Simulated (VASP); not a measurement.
# Pm3Hf (Pm-3m) in VASP: equation of state

How stiff is Pm3Hf in PBE, and what volume does it want? The cell is scaled to several volumes.

Program: VASP 6.6.1. These are calculated values, not measurements. Logs are shortened: lines on timing, memory, paths and dates and some standing lists are left out, and cuts for length are marked.

## Step 1: The crystal as given

It takes space group Pm-3m (No. 221, cubic). Conventional cell: a = 4.973 Å, b = 4.973 Å, c = 4.973 Å, α = 90.00°, β = 90.00°, γ = 90.00°. Around Hf (site symmetry m-3m) lie 12 Pm at 3.52 Å. Pm (site symmetry 4/mmm) is surrounded by 4 Hf at 3.52 Å and 8 Pm at 3.52 Å.

The cell comes from a database or a generator and needn't be the stable form of this composition.

## Step 2: Equation of state, PBE, collinear spin, ferromagnetic start, 28.90 Å³/atom (volume scaled by 0.94)

INCAR

```
PREC = Accurate
ENCUT = 520
EDIFF = 1E-7
ISMEAR = -1
SIGMA = 0.05
LREAL = F
LASPH = T
NELM = 150
ALGO = Normal
ISIF = 2
LWAVE = F
LCHARG = F
ISPIN = 2
MAGMOM = 0 4 4 4
LORBIT = 11
LMAXMIX = 6
GGA = PE
NBANDS = 40
```

KPOINTS

```
Automatic mesh
0
Gamma
  6 6 6
```

POSCAR

```
Pm3Hf
1.0
    4.8711251493      0.0000000000      0.0000000000
    0.0000000000      4.8711251493      0.0000000000
    0.0000000000      0.0000000000      4.8711251493
Hf Pm
1 3
Direct
    0.0000000000      0.0000000000      0.0000000000
    0.5000000000      0.5000000000      0.0000000000
    0.0000000000      0.5000000000      0.5000000000
    0.5000000000      0.0000000000      0.5000000000
```

Potentials or basis: VASP PAW PBE potentials, release 64 (Hf_pv, Pm).

Launch:

```console
> cat potpaw_PBE.64/Hf_pv/POTCAR potpaw_PBE.64/Pm/POTCAR > POTCAR
> mpirun -np 1 vasp_std > vasp.out
```

OUTCAR:

```text
PREC = Accurate
   ENCUT = 520
   EDIFF = 1E-7
   ISMEAR = -1
   LREAL = F
   LASPH = T
   NELM = 150
   ISIF = 2
   ISPIN = 2
   LORBIT = 11
   GGA = PE

 Found     20 irreducible k-points:

 Following reciprocal coordinates:
            Coordinates               Weight
  0.000000  0.000000  0.000000      1.000000
  0.166667  0.000000  0.000000      6.000000
  0.333333  0.000000  0.000000      6.000000
  0.500000  0.000000  0.000000      3.000000
  0.166667  0.166667  0.000000     12.000000
  0.333333  0.166667  0.000000     24.000000
   k-points           NKPTS =     20   k-points in BZ     NKDIM =     20   number of bands    NBANDS=     40
   number of dos      NEDOS =    301   number of ions     NIONS =      4
   total plane-waves  NPLWV =  46656
   dimension x,y,z NGX =    36 NGY =   36 NGZ =   36
   dimension x,y,z NGXF=    72 NGYF=   72 NGZF=   72
   ions per type =               1   3
   NGX,Y,Z   is equivalent  to a cutoff of  12.29, 12.29, 12.29 a.u.
   NGXF,Y,Z  is equivalent  to a cutoff of  24.57, 24.57, 24.57 a.u.
 SYSTEM =  unknown system
   PREC   = accura    normal or accurate (medium, high low for compatibility)
   ISTART =      0    job   : 0-new  1-cont  2-samecut
   ICHARG =      2    charge: 1-file 2-atom 10-const
   ISPIN  =      2    spin polarized calculation?
   LNONCOLLINEAR =      F non collinear calculations
   LSORBIT =      F    spin-orbit coupling
   LASPH  =      T    aspherical Exc in radial PAW
   ENCUT  =  520.0 eV  38.22 Ry    6.18 a.u.   9.06  9.06  9.06*2*pi/ulx,y,z
   NELM   =    150;   NELMIN=  2; NELMDL= -5     # of ELM steps
   EDIFF  = 0.1E-06   stopping-criterion for ELM
   LREAL  =      F    real-space projection
   EDIFFG = 0.1E-05   stopping-criterion for IOM
   NSW    =      0    number of steps for IOM
   IBRION =     -1    ionic relax: 0-MD 1-quasi-New 2-CG
   NFREE  =      0    steps in history (QN), initial steepest desc. (CG)
   ISIF   =      2    stress and relaxation
   ISYM   =      2    0-nonsym 1-usesym 2-fastsym
   POTIM  = 0.5000    time-step for ionic-motion
   TEBEG  =    0.0;   TEEND  =   0.0 temperature during run
   PSTRESS=    0.0 pullay stress
   NELECT =      55.0000    total number of electrons
   NUPDOWN=      -1.0000    fix difference up-down
   EMIN   =  10.00;   EMAX   =-10.00  energy-range for DOS
   EFERMI =   0.00;   METHOD = LEGACY
   ISMEAR =    -1;   SIGMA  =   0.05  broadening in eV -4-tet -1-fermi 0-gaus
   EFERMI_NEDOS =   21; number of points for ismear=-14 and -15
   IALGO  =     38    algorithm
   IMIX   =      4    mixing-type and parameters
     AMIX     =   0.40;   BMIX     =  1.00
     AMIX_MAG =   1.60;   BMIX_MAG =  1.00
  volume/ion in A,a.u.               =      28.90       195.00
  Fermi-wavevector in a.u.,A,eV,Ry     =   1.278105  2.415268 22.225820  1.633552
  Thomas-Fermi vector in A             =   2.410666
   LORBIT       =     11    0 simple, 1 ext, 2 COOP (PROOUT), +10 PAW based schemes
   GGA     = PE    functional components
   LHFCALC =     F    Hartree Fock is set to
   AEXX    =    0.0000 exact exchange contribution
   IVDW    =     0    specifies the selected vdW correction
   LEPSILON=     F    determine dielectric tensor
   LRPA    =     F    only Hartree local field effects (RPA)
 spin polarized calculation
  energy-cutoff  :      520.00
  volume of cell :      115.58
 maximum number of plane-waves:      3136
   NGX = 19   NGY = 19   NGZ = 19

 number of electron      54.9999996 magnetization      15.8005133

 Free energy of the ion-electron system (eV)
  ---------------------------------------------------
  ext. energy  EPLUGINS =         0.00000000
  ---------------------------------------------------
  free energy    TOTEN  =       -32.47801354 eV

  energy without entropy =      -32.38387010  energy(sigma->0) =      -32.43094182

 E-fermi :   6.1967     XC(G=0): -10.4899

 val. band max:        6.1907096525   @ k =   0.5000   0.5000   0.1667
 cond. band min:       6.1994211487   @ k =   0.3333   0.3333   0.1667
 fundamental gap:      0.0087114963
 Fermi energy:         6.1966658833

 spin component 1

 k-point     1 :       0.0000    0.0000    0.0000
  band No.  band energies     occupation
      1     -32.2993      1.00000
      2     -32.0731      1.00000
      3     -32.0731      1.00000
      4     -24.8641      1.00000
      5     -24.8641      1.00000
      6     -24.8641      1.00000
[... 31 lines left out ...]
     38       6.3977      0.01762
     39       6.6034      0.00029

 k-point     2 :       0.1667    0.0000    0.0000
  band No.  band energies     occupation
      1     -32.2863      1.00000
      2     -32.0867      1.00000
      3     -32.0729      1.00000
      4     -24.8639      1.00000
      5     -24.8639      1.00000
      6     -24.8637      1.00000
[... 31 lines left out ...]
     38       6.3997      0.01694
     39       6.6002      0.00031

 k-point     3 :       0.3333    0.0000    0.0000
  band No.  band energies     occupation
      1     -32.2525      1.00000
      2     -32.1214      1.00000
      3     -32.0724      1.00000
      4     -24.8634      1.00000
      5     -24.8634      1.00000
      6     -24.8628      1.00000
[... 31 lines left out ...]
     38       6.4003      0.01675
     39       6.6148      0.00023

 k-point     4 :       0.5000    0.0000    0.0000
  band No.  band energies     occupation
      1     -32.2255      1.00000
      2     -32.1490      1.00000
      3     -32.0723      1.00000
      4     -24.8632      1.00000
      5     -24.8632      1.00000
      6     -24.8624      1.00000
[... 31 lines left out ...]
     38       6.3794      0.02524
     39       6.6260      0.00019

 k-point     5 :       0.1667    0.1667    0.0000
  band No.  band energies     occupation
      1     -32.2739      1.00000
      2     -32.0921      1.00000
      3     -32.0800      1.00000
      4     -24.8643      1.00000
      5     -24.8637      1.00000
      6     -24.8631      1.00000
[... 31 lines left out ...]
     38       6.4026      0.01602
     39       6.5972      0.00033

 k-point     6 :       0.3333    0.1667    0.0000
  band No.  band energies     occupation
      1     -32.2416      1.00000
      2     -32.1223      1.00000
      3     -32.0823      1.00000
      4     -24.8641      1.00000
      5     -24.8632      1.00000
      6     -24.8628      1.00000
[... 31 lines left out ...]
     38       6.4108      0.01361
     39       6.6012      0.00031

 [... further k-points ...]

 spin component 2

 k-point     1 :       0.0000    0.0000    0.0000
  band No.  band energies     occupation
      1     -30.1849      1.00000
      2     -29.9293      1.00000
      3     -29.9293      1.00000
      4     -24.7198      1.00000
      5     -24.7198      1.00000
      6     -24.7198      1.00000
[... 31 lines left out ...]
     38       9.3666      0.00000
     39       9.3960      0.00000

 k-point     2 :       0.1667    0.0000    0.0000
  band No.  band energies     occupation
      1     -30.1703      1.00000
      2     -29.9447      1.00000
      3     -29.9290      1.00000
      4     -24.7196      1.00000
      5     -24.7196      1.00000
      6     -24.7192      1.00000
[... 31 lines left out ...]
     38       9.3580      0.00000
     39       9.3659      0.00000

 k-point     3 :       0.3333    0.0000    0.0000
  band No.  band energies     occupation
      1     -30.1324      1.00000
      2     -29.9841      1.00000
      3     -29.9285      1.00000
      4     -24.7193      1.00000
      5     -24.7193      1.00000
      6     -24.7179      1.00000
[... 31 lines left out ...]
     38       9.1723      0.00000
     39       9.2538      0.00000

 k-point     4 :       0.5000    0.0000    0.0000
  band No.  band energies     occupation
      1     -30.1022      1.00000
      2     -30.0152      1.00000
      3     -29.9282      1.00000
      4     -24.7191      1.00000
      5     -24.7191      1.00000
      6     -24.7173      1.00000
[... 31 lines left out ...]
     38       9.2496      0.00000
     39       9.2649      0.00000

 k-point     5 :       0.1667    0.1667    0.0000
  band No.  band energies     occupation
      1     -30.1563      1.00000
      2     -29.9509      1.00000
      3     -29.9370      1.00000
      4     -24.7199      1.00000
      5     -24.7195      1.00000
      6     -24.7186      1.00000
[... 31 lines left out ...]
     38       9.3412      0.00000
     39       9.3622      0.00000

 k-point     6 :       0.3333    0.1667    0.0000
  band No.  band energies     occupation
      1     -30.1201      1.00000
      2     -29.9851      1.00000
      3     -29.9397      1.00000
      4     -24.7196      1.00000
      5     -24.7191      1.00000
      6     -24.7181      1.00000
[... 31 lines left out ...]
     38       9.1861      0.00000
     39       9.2695      0.00000

 [... further k-points ...]

 [bands above 39 left out]

------------------------ aborting loop because EDIFF is reached ----------------------------------------

  FORCE on cell =-STRESS in cart. coord.  units (eV):
  Direction    XX          YY          ZZ          XY          YZ          ZX
  --------------------------------------------------------------------------------------
  -------------------------------------------------------------------------------------
  Total        1.2140626      1.2140626      1.2140626     -0.0000000     -0.0000000     -0.0000000
  in kB       16.8292128     16.8292128     16.8292128     -0.0000000     -0.0000000     -0.0000000
  external PRESSURE =      16.8292128 kB  Pullay stress =       0.0000000 kB

 VOLUME and BASIS-vectors are now :
 -----------------------------------------------------------------------------
  energy-cutoff  :      520.00
  volume of cell :      115.58
      direct lattice vectors                 reciprocal lattice vectors
     4.871125149  0.000000000  0.000000000     0.205291379  0.000000000  0.000000000
     0.000000000  4.871125149  0.000000000     0.000000000  0.205291379  0.000000000
     0.000000000  0.000000000  4.871125149     0.000000000  0.000000000  0.205291379

 POSITION                                       TOTAL-FORCE (eV/Angst)
 -----------------------------------------------------------------------------------
      0.00000      0.00000      0.00000         0.000000      0.000000      0.000000
      2.43556      2.43556      0.00000         0.000000      0.000000      0.000000
      0.00000      2.43556      2.43556         0.000000      0.000000      0.000000
      2.43556      0.00000      2.43556         0.000000      0.000000      0.000000
 -----------------------------------------------------------------------------------
    total drift:                                0.000000      0.000000      0.000000

  FREE ENERGIE OF THE ION-ELECTRON SYSTEM (eV)
  ---------------------------------------------------
  free  energy   TOTEN  =       -32.4780135386 eV

  energy  without entropy=      -32.3838700974  energy(sigma->0) =      -32.43094182

 total charge

# of ion       s       p       d       f       tot
--------------------------------------------------
    1        0.431   6.204   1.447   0.000   8.082
    2        2.054   5.482   0.596   4.333  12.465
    3        2.054   5.482   0.596   4.333  12.465
    4        2.054   5.482   0.596   4.333  12.465
--------------------------------------------------
tot          6.592  22.651   3.235  12.998  45.476

 magnetization (x)

# of ion       s       p       d       f       tot
--------------------------------------------------
    1       -0.006   0.097   0.238   0.000   0.329
    2       -0.004   0.034   0.192   4.301   4.523
    3       -0.004   0.034   0.192   4.301   4.523
    4       -0.004   0.034   0.192   4.301   4.523
--------------------------------------------------
tot         -0.017   0.200   0.812  12.902  13.898
```

Run time: 4.2 min. Hardware: 1 thread of Intel Xeon Platinum 8375C at 2.90GHz (Ice Lake), shared host; peak memory 0.34 GiB.

Results:

- Free energy: -32.4780 eV
- Pressure: 1.7 GPa
- Band gap on the k mesh: none (metal or under the smearing width)
- Net moment: 15.80 μB per cell
- Site moments: Hf +0.33; Pm +4.52 μB
- Valence electrons inside the program's atomic spheres: Hf 8.08; Pm 12.46

Caveat: the magnetic or orbital state may not be the lowest; without U or exact exchange the f levels are misplaced, which can close gaps and shift moments and volumes.

[end of part 1 of 2]
